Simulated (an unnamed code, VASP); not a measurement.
# TiO2 (amorphous TiO2) in two plane-wave programs

Wanted: the spread between two codes on one cell, functional and k mesh. Of the first pair: The structure shown is the start of the unnamed-code relaxation below; VASP solves that cell, so the two are compared at the walk's first step.

Program: the unnamed code. Level of theory: plane waves, with VASP 6.6.1 beside it; PBE. Results are calculated unless marked as measured.

### 1. The structure

The cell holds 84 atoms: 28 Ti and 56 O. Cell: a = 10.094 Å, b = 10.817 Å, c = 9.867 Å, α = 87.1°, β = 93.7°, γ = 91.0°. As first built, before any earlier steps moved the atoms or strained the cell (in the runner's words): 84 atoms (28 Ti, 56 O) placed at random at 3.55 g/cm^3, melted at 5000 K for 10 ps at fixed volume with the Morse and Coulomb pair potential with partial charges (Pedone, Malavasi, Menziani, Cormack and Segre, J. Phys. Chem. B 110, 11780 (2006)). Quenched from 5000 K to 300 K at 10 K/ps and fixed volume, held 10 ps at zero pressure.

### 2. The unnamed code: relaxation, PBE

The unnamed code runs on its PAW soft_1 files.

The two programs are compared at the cell with which this relaxation starts, whose forces are those of its first step.

Contents of input.yaml:

```yaml
crystal:
  lattice:
    - [10.08831, -0.08332, -0.32329]
    - [-0.08332, 10.81345, 0.25604]
    - [-0.32329, 0.25604, 9.85844]
  atoms:
    - { symbol: Ti, position: [0.19099, 0.13143, 0.17146] }
    - { symbol: Ti, position: [0.95299, 0.19062, 0.41373] }
    - { symbol: Ti, position: [0.90529, 0.98238, 0.68266] }
    - { symbol: Ti, position: [0.53036, 0.5649, 0.04851] }
    - { symbol: Ti, position: [0.66549, 0.30314, 0.46614] }
    - { symbol: Ti, position: [0.83833, 0.77084, 0.9688] }
    - { symbol: Ti, position: [0.37121, 0.37062, 0.23861] }
    - { symbol: Ti, position: [0.90101, 0.3404, 0.75183] }
    - { symbol: Ti, position: [0.17231, 0.1511, 0.72145] }
    - { symbol: Ti, position: [0.39908, 0.30183, 0.92893] }
    - { symbol: Ti, position: [0.1578, 0.76081, 0.56132] }
    - { symbol: Ti, position: [0.436, 0.90269, 0.71271] }
    - { symbol: Ti, position: [0.01864, 0.51, 0.11381] }
    - { symbol: Ti, position: [0.23331, 0.65561, 0.91923] }
    - { symbol: Ti, position: [0.63399, 0.17055, 0.74606] }
    - { symbol: Ti, position: [0.12371, 0.46513, 0.43766] }
    - { symbol: Ti, position: [0.99475, 0.74272, 0.26156] }
    - { symbol: Ti, position: [0.06338, 0.94861, 0.96856] }
    - { symbol: Ti, position: [0.91783, 0.6367, 0.6555] }
    - { symbol: Ti, position: [0.89887, 0.2091, 0.06891] }
    - { symbol: Ti, position: [0.40501, 0.13167, 0.46539] }
    - { symbol: Ti, position: [0.66409, 0.97093, 0.13286] }
    - { symbol: Ti, position: [0.35483, 0.87264, 0.05957] }
    - { symbol: Ti, position: [0.63499, 0.64212, 0.71851] }
    - { symbol: Ti, position: [0.39218, 0.67624, 0.34863] }
    - { symbol: Ti, position: [0.33732, 0.52135, 0.6656] }
    - { symbol: Ti, position: [0.69642, 0.61635, 0.35548] }
    - { symbol: Ti, position: [0.63069, 0.88358, 0.47244] }
    - { symbol: O, position: [0.05503, 0.27064, 0.72749] }
    - { symbol: O, position: [0.6908, 0.45309, 0.38999] }
    - { symbol: O, position: [0.27846, 0.87293, 0.61208] }
    - { symbol: O, position: [0.68228, 0.93646, 0.3109] }
    - { symbol: O, position: [0.28392, 0.14191, 0.58034] }
    - { symbol: O, position: [0.80087, 0.09432, 0.73582] }
    - { symbol: O, position: [0.84218, 0.27699, 0.90667] }
    - { symbol: O, position: [0.24035, 0.64759, 0.7363] }
    - { symbol: O, position: [0.34022, 0.79136, 0.22598] }
    - { symbol: O, position: [0.48975, 0.97694, 0.09832] }
    - { symbol: O, position: [0.29392, 0.09712, 0.3168] }
    - { symbol: O, position: [0.75861, 0.11055, 0.1028] }
    - { symbol: O, position: [0.21226, 0.39098, 0.29844] }
    - { symbol: O, position: [0.09618, 0.01005, 0.78954] }
    - { symbol: O, position: [0.02908, 0.15672, 0.26016] }
    - { symbol: O, position: [0.29106, 0.18443, 0.85171] }
    - { symbol: O, position: [0.93835, 0.49897, 0.76797] }
    - { symbol: O, position: [0.28557, 0.64431, 0.48482] }
    - { symbol: O, position: [0.01065, 0.78765, 0.65699] }
    - { symbol: O, position: [0.3901, 0.8667, 0.87579] }
    - { symbol: O, position: [0.22703, 0.98971, 0.07874] }
    - { symbol: O, position: [0.38961, 0.66942, 0.01732] }
    - { symbol: O, position: [0.03217, 0.11203, 0.01992] }
    - { symbol: O, position: [0.16501, 0.79584, 0.96319] }
    - { symbol: O, position: [0.77796, 0.90782, 0.57368] }
    - { symbol: O, position: [0.47466, 0.40496, 0.07774] }
    - { symbol: O, position: [0.84352, 0.70724, 0.33736] }
    - { symbol: O, position: [0.9401, 0.36325, 0.13328] }
    - { symbol: O, position: [0.49336, 0.98209, 0.49873] }
    - { symbol: O, position: [0.09304, 0.81383, 0.38925] }
    - { symbol: O, position: [0.99309, 0.08194, 0.55189] }
    - { symbol: O, position: [0.55046, 0.20783, 0.57878] }
    - { symbol: O, position: [0.90796, 0.90308, 0.86988] }
    - { symbol: O, position: [0.54095, 0.03445, 0.76243] }
    - { symbol: O, position: [0.24692, 0.41321, 0.56579] }
    - { symbol: O, position: [0.55313, 0.25786, 0.87047] }
    - { symbol: O, position: [0.56444, 0.7258, 0.40682] }
    - { symbol: O, position: [0.04028, 0.58954, 0.53742] }
    - { symbol: O, position: [0.60168, 0.58125, 0.89132] }
    - { symbol: O, position: [0.41817, 0.53657, 0.27281] }
    - { symbol: O, position: [0.97238, 0.85472, 0.1113] }
    - { symbol: O, position: [0.75556, 0.32197, 0.63383] }
    - { symbol: O, position: [0.29216, 0.25758, 0.10279] }
    - { symbol: O, position: [0.50841, 0.54068, 0.63742] }
    - { symbol: O, position: [0.55713, 0.78823, 0.67191] }
    - { symbol: O, position: [0.34901, 0.43574, 0.82965] }
    - { symbol: O, position: [0.70129, 0.84119, 0.03426] }
    - { symbol: O, position: [0.07494, 0.58631, 0.27188] }
    - { symbol: O, position: [0.14676, 0.52849, 0.998] }
    - { symbol: O, position: [0.77413, 0.20351, 0.39084] }
    - { symbol: O, position: [0.90694, 0.63195, 0.06839] }
    - { symbol: O, position: [0.64609, 0.61587, 0.17765] }
    - { symbol: O, position: [0.75201, 0.6224, 0.57501] }
    - { symbol: O, position: [0.47574, 0.2773, 0.35776] }
    - { symbol: O, position: [0.80427, 0.69798, 0.80684] }
    - { symbol: O, position: [0.00229, 0.34594, 0.45192] }
kpoints:
  mp_grid: { grid: [1, 1, 1] }
hamiltonian:
  xc: pbe
  pseudopotentials: { kind: paw, paw: { folder: soft_1 } }
scf:
  occupations: { method: fixed }
output:
  forces: true
  eigenvalues: true
  stress: true
relax:
  f_tol: 0.05
  max_steps: 70
```

Run with:

```sh
$ dft run input.yaml --threads 4 --pin off --max-ram 8192MiB --backend cpu --events-out ev --progress --plain --runs-dir out
```

Numbers of over 12 decimals in the logs are rounded to 6 here.

What it wrote:

```text
Warning: output.stress: scf.convergence.dr2_threshold = 1e-7 eV (the SCF's general default) is looser than the 8.4e-9 eV advised for a printed stress (1e-10 eV for each atom of the cell: 84). What an SCF threshold leaves in a stress goes as its square root, and in the free energy as the threshold itself, and one threshold admits the most on a small cell: [figures from the program's tests cut] Every solve of this run  [...]
Engine: dft, aarch64-unknown-linux-gnu
Pseudopotentials: kind: paw
Pseudopotential: Ti, paw, valence charge 12, recommended cutoff 420 eV (normal), soft_1/Ti.paw
Pseudopotential: O, paw, valence charge 6, recommended cutoff 420 eV (normal), soft_1/O.paw
Functional definition: PBE
  parameter kappa = 0.804
  parameter beta = 0.066725
  exchange = pbe_x(kappa = kappa, mu = beta*pi^2/3)
  correlation = pbe_c(beta = beta)
Crystal: 84 atoms, lattice volume = 1073.605 Å³
Basis set: ecut = 420 eV, 20961 PW (Γ), exchange–correlation on 144×150×144 points (8 copies of the dense FFT grid, shifted against one another)
Bands: 420, of which v1, the nominal top of the filled ones, is band 336 counted from 1 (335 counted from 0)
Symmetry: 1 space group operations
Space group: P1 (ITA 1), of the structure as read, at distance tolerance 1.0e-4 Å
k-points: 1
Non-local potential: Ti, projectors of the file, l = 0: 3, l = 1: 2, l = 2: 3, l = 3: 1
Non-local potential: O, projectors of the file, l = 0: 2, l = 1: 2, l = 2: 1
PAW form: soft (Blöchl's): semilocal exchange-correlation on the pseudo side does not see the compensation charge
PAW one-centre angular grid: Ti, 590 points (default); XC on 64 Gauss nodes
PAW one-centre angular grid: O, 110 points (default); XC on 64 Gauss nodes
Initial density: superposition of atomic densities (chi_scale 0.1, normalization cell, long waves kept (reshape's long-wave potential 0.18 eV rms))
Initial wavefunctions: pseudopotential atomic-orbital guess
Functional: x = pbe(κ = 0.804, μ = 0.219515), c = pbe(β = 0.066725)
SCF iter   1: F=—  HF=-101887.947189 eV  |F-HF|=—  |Δ(HF+E_count)|=         —  Δρ=6.51e-2  dr2=5.47e1  ethr=3.10e-3  ⟨swp⟩=3.0  Hψ=1211  notcnv=0  defer=76
preconditioner: auto → Resta (q_TF=auto, 2.523 Å⁻¹)  ε∞=6.6  [insulator: Δε(μ)=2.856 eV  Ē_g=10.092 eV  n_scr=278 (ndim 8)  ℏωp=24.0 eV  f_vac=0.036  ε∞_Penn≈6.6]
SCF iter   2: F=—  HF=-101877.532218 eV  |F-HF|=—  |Δ(HF+E_count)|=    1.04e1  Δρ=3.50e-2  dr2=1.70e1  ethr=3.10e-3  ⟨swp⟩=2.0  Hψ=717  notcnv=0  defer=74
SCF iter   3: F=—  HF=-101875.589329 eV  |F-HF|=—  |Δ(HF+E_count)|=    1.94e0  Δρ=2.82e-2  dr2=9.64e0  ethr=2.53e-3  ⟨swp⟩=3.0  Hψ=1022  notcnv=0  defer=74
SCF iter   4: F=—  HF=-101874.082839 eV  |F-HF|=—  |Δ(HF+E_count)|=    1.51e0  Δρ=8.30e-3  dr2=7.77e-1  ethr=1.43e-3  ⟨swp⟩=3.0  Hψ=605  notcnv=0  defer=76
SCF iter   5: F=—  HF=-101874.288610 eV  |F-HF|=—  |Δ(HF+E_count)|=   2.06e-1  Δρ=4.74e-3  dr2=2.83e-1  ethr=1.16e-4  ⟨swp⟩=2.0  Hψ=800  notcnv=0  defer=75
SCF iter   6: F=—  HF=-101874.321692 eV  |F-HF|=—  |Δ(HF+E_count)|=   3.31e-2  Δρ=1.96e-3  dr2=5.60e-2  ethr=4.21e-5  ⟨swp⟩=3.0  Hψ=524  notcnv=0  defer=82
SCF iter   7: F=—  HF=-101874.367644 eV  |F-HF|=—  |Δ(HF+E_count)|=   4.60e-2  Δρ=1.29e-3  dr2=1.96e-2  ethr=8.33e-6  ⟨swp⟩=2.0  Hψ=602  notcnv=0  defer=82
SCF iter   8: F=—  HF=-101874.372977 eV  |F-HF|=—  |Δ(HF+E_count)|=   5.33e-3  Δρ=4.57e-4  dr2=2.82e-3  ethr=2.92e-6  ⟨swp⟩=2.0  Hψ=574  notcnv=0  defer=82
SCF iter   9: F=—  HF=-101874.375089 eV  |F-HF|=—  |Δ(HF+E_count)|=   2.11e-3  Δρ=2.86e-4  dr2=1.08e-3  ethr=4.20e-7  ⟨swp⟩=2.0  Hψ=530  notcnv=0  defer=82
SCF iter  10: F=—  HF=-101874.375442 eV  |F-HF|=—  |Δ(HF+E_count)|=   3.54e-4  Δρ=1.39e-4  dr2=2.70e-4  ethr=1.60e-7  ⟨swp⟩=2.0  Hψ=539  notcnv=0  defer=82
SCF iter  11: F=—  HF=-101874.375635 eV  |F-HF|=—  |Δ(HF+E_count)|=   1.93e-4  Δρ=8.21e-5  dr2=9.53e-5  ethr=4.02e-8  ⟨swp⟩=2.0  Hψ=537  notcnv=0  defer=82
SCF iter  12: F=-101874.375658 eV  HF=-101874.375658 eV  |F-HF|=3.46e-7  |Δ(HF+E_count)|=   2.31e-5  Δρ=3.86e-5  dr2=2.13e-5  ethr=9.30e-9  ⟨swp⟩=12.0  Hψ=1933  notcnv=0
[...]
--- Relaxed structure (9 steps of the walk, 8 accepted, 0 SCFs on fresh bases) ---
  F+E_penalty+E_count = -101875.80082158 eV   max|allowed force component| = 3.541e-2 eV/Å
  atoms:
    - { symbol: Ti, position: [0.182237, 0.133522, 0.167254] }
    - { symbol: Ti, position: [0.948960, 0.185368, 0.417019] }
    - { symbol: Ti, position: [0.911271, 0.976630, 0.683904] }
    - { symbol: Ti, position: [0.529835, 0.562810, 0.054036] }
    - { symbol: Ti, position: [0.661332, 0.300546, 0.463235] }
    - { symbol: Ti, position: [0.833126, 0.765454, 0.975782] }
    - { symbol: Ti, position: [0.362039, 0.369558, 0.231715] }
    - { symbol: Ti, position: [0.906432, 0.339034, 0.748509] }
    - { symbol: Ti, position: [0.174377, 0.142660, 0.717628] }
    - { symbol: Ti, position: [0.396672, 0.294669, 0.924068] }
    - { symbol: Ti, position: [0.163988, 0.772727, 0.565192] }
    - { symbol: Ti, position: [0.443589, 0.907964, 0.715841] }
    - { symbol: Ti, position: [0.035305, 0.503931, 0.126245] }
    - { symbol: Ti, position: [0.232857, 0.654801, 0.921449] }
    - { symbol: Ti, position: [0.645018, 0.177363, 0.749495] }
    - { symbol: Ti, position: [0.116740, 0.464602, 0.434276] }
    - { symbol: Ti, position: [0.998846, 0.750214, 0.262003] }
    - { symbol: Ti, position: [0.054711, 0.949644, 0.970723] }
    - { symbol: Ti, position: [0.921316, 0.636376, 0.659377] }
    - { symbol: Ti, position: [0.891681, 0.215035, 0.069433] }
    - { symbol: Ti, position: [0.403949, 0.132792, 0.461055] }
    - { symbol: Ti, position: [0.659875, 0.971590, 0.127927] }
    - { symbol: Ti, position: [0.352990, 0.874411, 0.061289] }
    - { symbol: Ti, position: [0.634998, 0.635108, 0.718542] }
    - { symbol: Ti, position: [0.391832, 0.678132, 0.347950] }
    - { symbol: Ti, position: [0.338731, 0.520399, 0.658317] }
    - { symbol: Ti, position: [0.704030, 0.613372, 0.358712] }
    - { symbol: Ti, position: [0.632231, 0.882242, 0.471012] }
    - { symbol: O, position: [0.068044, 0.270428, 0.736344] }
    - { symbol: O, position: [0.699727, 0.446917, 0.378151] }
    - { symbol: O, position: [0.276601, 0.893434, 0.617815] }
    - { symbol: O, position: [0.685892, 0.937045, 0.308038] }
    - { symbol: O, position: [0.277671, 0.156912, 0.568713] }
    - { symbol: O, position: [0.814420, 0.102488, 0.730466] }
    - { symbol: O, position: [0.833617, 0.283013, 0.902245] }
    - { symbol: O, position: [0.246073, 0.652818, 0.737310] }
    - { symbol: O, position: [0.335586, 0.800348, 0.234874] }
    - { symbol: O, position: [0.483160, 0.987579, 0.101528] }
    - { symbol: O, position: [0.290096, 0.096538, 0.312332] }
    - { symbol: O, position: [0.748538, 0.116943, 0.097586] }
    - { symbol: O, position: [0.186749, 0.390607, 0.270982] }
    - { symbol: O, position: [0.094342, 0.0003648, 0.790935] }
    - { symbol: O, position: [0.017564, 0.155438, 0.255756] }
    - { symbol: O, position: [0.304957, 0.163557, 0.846923] }
    - { symbol: O, position: [0.950508, 0.497844, 0.772503] }
    - { symbol: O, position: [0.295063, 0.657062, 0.494158] }
    - { symbol: O, position: [0.011697, 0.791326, 0.663021] }
    - { symbol: O, position: [0.385792, 0.866935, 0.877548] }
    - { symbol: O, position: [0.218727, 0.988799, 0.080068] }
    - { symbol: O, position: [0.390075, 0.674080, 0.025667] }
    - { symbol: O, position: [0.027709, 0.120087, 0.011672] }
    - { symbol: O, position: [0.153927, 0.790480, 0.971988] }
[...]
- { symbol: O, position: [0.153732, 0.517200, 0.996522] }
    - { symbol: O, position: [0.766975, 0.188669, 0.395731] }
    - { symbol: O, position: [0.923546, 0.636162, 0.080385] }
    - { symbol: O, position: [0.654359, 0.616263, 0.175976] }
    - { symbol: O, position: [0.755119, 0.613335, 0.574074] }
    - { symbol: O, position: [0.473127, 0.278765, 0.354115] }
    - { symbol: O, position: [0.804822, 0.689251, 0.810540] }
    - { symbol: O, position: [-0.00743339, 0.344176, 0.459852] }
```

The job ended after 2.7 min (4 threads of Arm Neoverse V1, shared host; peak memory 1.6 GiB).

Reading the cycles: dr2 is the Hartree energy of the density residual (eV), the measure of convergence; HF is the Harris–Foulkes estimate of the energy, which meets the free energy F at convergence.

### 3. VASP: single point, PBE, start cell, pair 1

The same cell, functional and mesh now go to VASP, with its own data sets.

Lines of VASP's logs that name or quote its potential files are left out.

Contents of INCAR:

```
SYSTEM = TiO2
PREC = Accurate
ENCUT = 520
EDIFF = 1E-06
NELM = 120
ISMEAR = 0
SIGMA = 0.01
LREAL = Auto
ALGO = Normal
GGA = PE
NBANDS = 400
LASPH = .TRUE.
LORBIT = 11
LWAVE = .FALSE.
LCHARG = .FALSE.
ISIF = 2
GGA_COMPAT = .FALSE.
EFERMI = MIDGAP
NCORE = 2
```

Contents of POSCAR:

```
TiO2
1.0
   10.0883100000     -0.0833200000     -0.3232900000
   -0.0833200000     10.8134500000      0.2560400000
   -0.3232900000      0.2560400000      9.8584400000
Ti O
28 56
Direct
    0.1909914500      0.1314301790      0.1714565634
    0.9529877420      0.1906211936      0.4137251692
    0.9052902385      0.9823822230      0.6826579192
    0.5303613412      0.5648955163      0.0485091627
    0.6654887320      0.3031407745      0.4661416703
    0.8383296594      0.7708361367      0.9688002068
    0.3712137881      0.3706158499      0.2386094781
    0.9010051968      0.3403977685      0.7518259000
    0.1723112133      0.1511021642      0.7214547427
    0.3990820453      0.3018284897      0.9289338950
    0.1578023929      0.7608143846      0.5613177156
    0.4360021173      0.9026855293      0.7127123076
    0.0186438703      0.5099958441      0.1138058396
    0.2333099204      0.6556075963      0.9192291068
    0.6339916203      0.1705471203      0.7460608642
    0.1237119291      0.4651291025      0.4376557725
    0.9947495623      0.7427244739      0.2615551154
    0.0633767978      0.9486139997      0.9685615530
    0.9178312790      0.6367014741      0.6554997169
    0.8988720874      0.2090960734      0.0689114503
    0.4050060525      0.1316681150      0.4653902750
    0.6640904597      0.9709310564      0.1328604340
    0.3548331701      0.8726365738      0.0595717119
    0.6349912195      0.6421207319      0.7185089851
    0.3921819374      0.6762424103      0.3486295389
    0.3373231298      0.5213494138      0.6655989072
    0.6964175619      0.6163536679      0.3554754749
    0.6306860730      0.8835833315      0.4724441011
    0.0550279523      0.2706369308      0.7274879298
    0.6908027696      0.4530935046      0.3899926932
    0.2784619750      0.8729300452      0.6120764505
    0.6822785007      0.9364582297      0.3109014257
    0.2839169743      0.1419126713      0.5803405202
    0.8008717910      0.0943203687      0.7358227117
    0.8421822993      0.2769908707      0.9066696529
    0.2403471484      0.6475919225      0.7363023352
    0.3402246378      0.7913560039      0.2259761617
    0.4897535147      0.9769437181      0.0983214123
    0.2939154437      0.0971175304      0.3168000162
    0.7586052416      0.1105462308      0.1027997565
    0.2122613314      0.3909828988      0.2984361323
    0.0961793652      0.0100486106      0.7895388095
    0.0290797291      0.1567225538      0.2601602224
    0.2910613522      0.1844257139      0.8517145578
    0.9383485926      0.4989667240      0.7679717355
    0.2855702458      0.6443143349      0.4848182636
    0.0106483863      0.7876461350      0.6569876776
    0.3900997644      0.8667045513      0.8757880881
    0.2270270758      0.9897076639      0.0787437803
    0.3896069494      0.6694188425      0.0173209991
    0.0321734591      0.1120344980      0.0199236436
    0.1650127469      0.7958360105      0.9631930730
    0.7779601990      0.9078171307      0.5736779100
    0.4746556228      0.4049627589      0.0777369190
    0.8435200332      0.7072400616      0.3373576191
    0.9401033249      0.3632517613      0.1332785941
    0.4933595232      0.9820927418      0.4987344017
    0.0930432450      0.8138280144      0.3892509795
    0.9930947560      0.0819385715      0.5518903652
    0.5504618283      0.2078313791      0.5787777436
    0.9079588022      0.9030814193      0.8698849955
    0.5409485201      0.0344533407      0.7624291281
    0.2469237699      0.4132083850      0.5657923678
    0.5531253024      0.2578557893      0.8704722535
    0.5644449264      0.7257967094      0.4068236365
    0.0402804265      0.5895395410      0.5374153066
    0.6016848852      0.5812501629      0.8913170253
    0.4181676318      0.5365716599      0.2728124943
    0.9723825860      0.8547246580      0.1112973112
    0.7555612033      0.3219665065      0.6338253392
    0.2921590395      0.2575797343      0.1027851649
    0.5084122125      0.5406837688      0.6374160528
    0.5571297350      0.7882298350      0.6719111852
    0.3490102655      0.4357402766      0.8296509984
    0.7012932378      0.8411894455      0.0342592687
    0.0749429110      0.5863098428      0.2718796809
    0.1467616972      0.5284899855      0.9980009021
    0.7741346873      0.2035086363      0.3908390832
    0.9069371592      0.6319496490      0.0683880336
    0.6460891536      0.6158668800      0.1776536254
    0.7520141885      0.6224038937      0.5750056169
    0.4757353921      0.2772969043      0.3577646560
    0.8042674395      0.6979759261      0.8068418395
    0.0022923654      0.3459377292      0.4519241587
```

Contents of KPOINTS:

```
Automatic mesh
0
Gamma
1 1 1
0 0 0
```

The projector-augmented-wave data sets are Ti_sv and O (PBE family, release 64).

Run with:

```sh
$ mpirun -np 8 vasp_gam
```

What it wrote:

```text
[banner, memory and clock lines left out]
running    8 mpi-ranks, on    1 nodes
[...]
LDA part: xc-table for (Slater+PW92), standard interpolation
 POSCAR, INCAR and KPOINTS ok, starting setup
[...]
entering main loop
       N       E                     dE             d eps       ncg     rms          rms(c)
DAV:   1     0.136930477521E+05    0.13693E+05   -0.36873E+05   800   0.211E+03
DAV:   2     0.257614771246E+04   -0.11117E+05   -0.10699E+05   800   0.666E+02
DAV:   3    -0.547746866250E+03   -0.31239E+04   -0.29635E+04   984   0.297E+02
DAV:   4    -0.937176510750E+03   -0.38943E+03   -0.38826E+03  1128   0.113E+02
[...]
DAV:  18    -0.742686882176E+03   -0.11644E-04   -0.39303E-05  1160   0.157E-02    0.977E-03
DAV:  19    -0.742686884933E+03   -0.27577E-05   -0.63987E-06   824   0.729E-03    0.630E-03
DAV:  20    -0.742686885167E+03   -0.23399E-06   -0.30998E-06   648   0.486E-03
   1 F= -.74268689E+03 E0= -.74268689E+03  d E =0.000000E+00
```

From OUTCAR (step 3):

```text
  FREE ENERGIE OF THE ION-ELECTRON SYSTEM (eV)
  ---------------------------------------------------
  free  energy   TOTEN  =      -742.6868851672 eV

  energy  without entropy=     -742.6868851672  energy(sigma->0) =     -742.68688517
```

This run has no spin polarisation, so a moment on Ti, if there is one, isn't seen.

[end of part 1 of 3]

[Lines on the potential files, build, host, timing and source positions are cut from VASP's logs without a mark.]

[Logs are printed without paths, hosts, clocks, repeated set-up lines and the standing remarks that a program may print on its own settings, such as how far it seeks lower states.]

[Hosts, paths, dates, database ids (printed as entryN), source tags and the programs' standing remarks are cut or masked in the printed files.]

[VASP runs that did not converge can be left out without a line of their own.]
